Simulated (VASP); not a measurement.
Here is a VASP 6.6.1 calculation.

Contents of POSCAR:

```
HgPt
1.0
    3.0411905400      0.0000000000      0.0000000000
    0.0000000000      3.0411905400      0.0000000000
    0.0000000000      0.0000000000      3.9582124400
Hg Pt
1 1
Direct
    0.0000000000      0.0000000000      0.0000000000
    0.5000000000      0.5000000000      0.5000000000
```

INCAR.step1

```
PREC     = Accurate       # precision mode
ENCUT    = 520            # plane-wave cutoff, eV
ISMEAR   = -1             # smearing method
SIGMA    = 0.1            # smearing width, eV
LREAL    = False          # projectors in reciprocal space
LASPH    = True           # aspherical terms in the spheres
NELM     = 100            # most SCF steps
NBANDS   = 18             # bands
GGA      = PE             # functional
ALGO     = Normal         # electronic algorithm
EDIFF    = 1E-4           # SCF threshold, eV
LWAVE    = True           # write WAVECAR
LCHARG   = False          # write CHGCAR
```

INCAR.step2

```
PREC     = Accurate       # precision mode
ENCUT    = 520            # plane-wave cutoff, eV
EDIFF    = 1E-6           # SCF threshold, eV
ISMEAR   = -1             # smearing method
SIGMA    = 0.1            # smearing width, eV
LREAL    = False          # projectors in reciprocal space
LASPH    = True           # aspherical terms in the spheres
NELM     = 100            # most SCF steps
ALGO     = Normal         # electronic algorithm
ISIF     = 2              # what is computed and relaxed
LWAVE    = False          # write WAVECAR
LCHARG   = False          # write CHGCAR
METAGGA  = R2SCAN         # meta-GGA
LMIXTAU  = True         
NBANDS   = 18             # bands
ISTART   = 1
```

Contents of KPOINTS:

```
regular mesh
0
Gamma
  11 11 9
```

Potentials or basis: VASP PAW PBE potentials, release 64 (Hg, Pt).

The run is started by

```sh
$ cat potpaw_PBE.64/Hg/POTCAR potpaw_PBE.64/Pt/POTCAR > POTCAR
$ cp INCAR.step1 INCAR
$ mpirun -np 1 vasp_std > vasp.out
$ cp INCAR.step2 INCAR
$ mpirun -np 1 vasp_std > vasp.out
```

(1) Estimate the band gap on the k mesh.

(2) Predict the pressure.

## Answers

(1) zero (bands 11 and 12 overlap by 3.08 eV).

(2) -4.5 GPa.

Caveat: the cell stands under tension; the PAW data sets were made with another functional, which shifts forces and pressure a little; spin-orbit coupling is left out, which moves the levels of the heavy elements.

Time and hardware: the r2SCAN single point behind this (2 atoms in its input) needed 55 s on one MPI rank of Intel Xeon 6975P-C (Granite Rapids). The host was shared with other jobs.
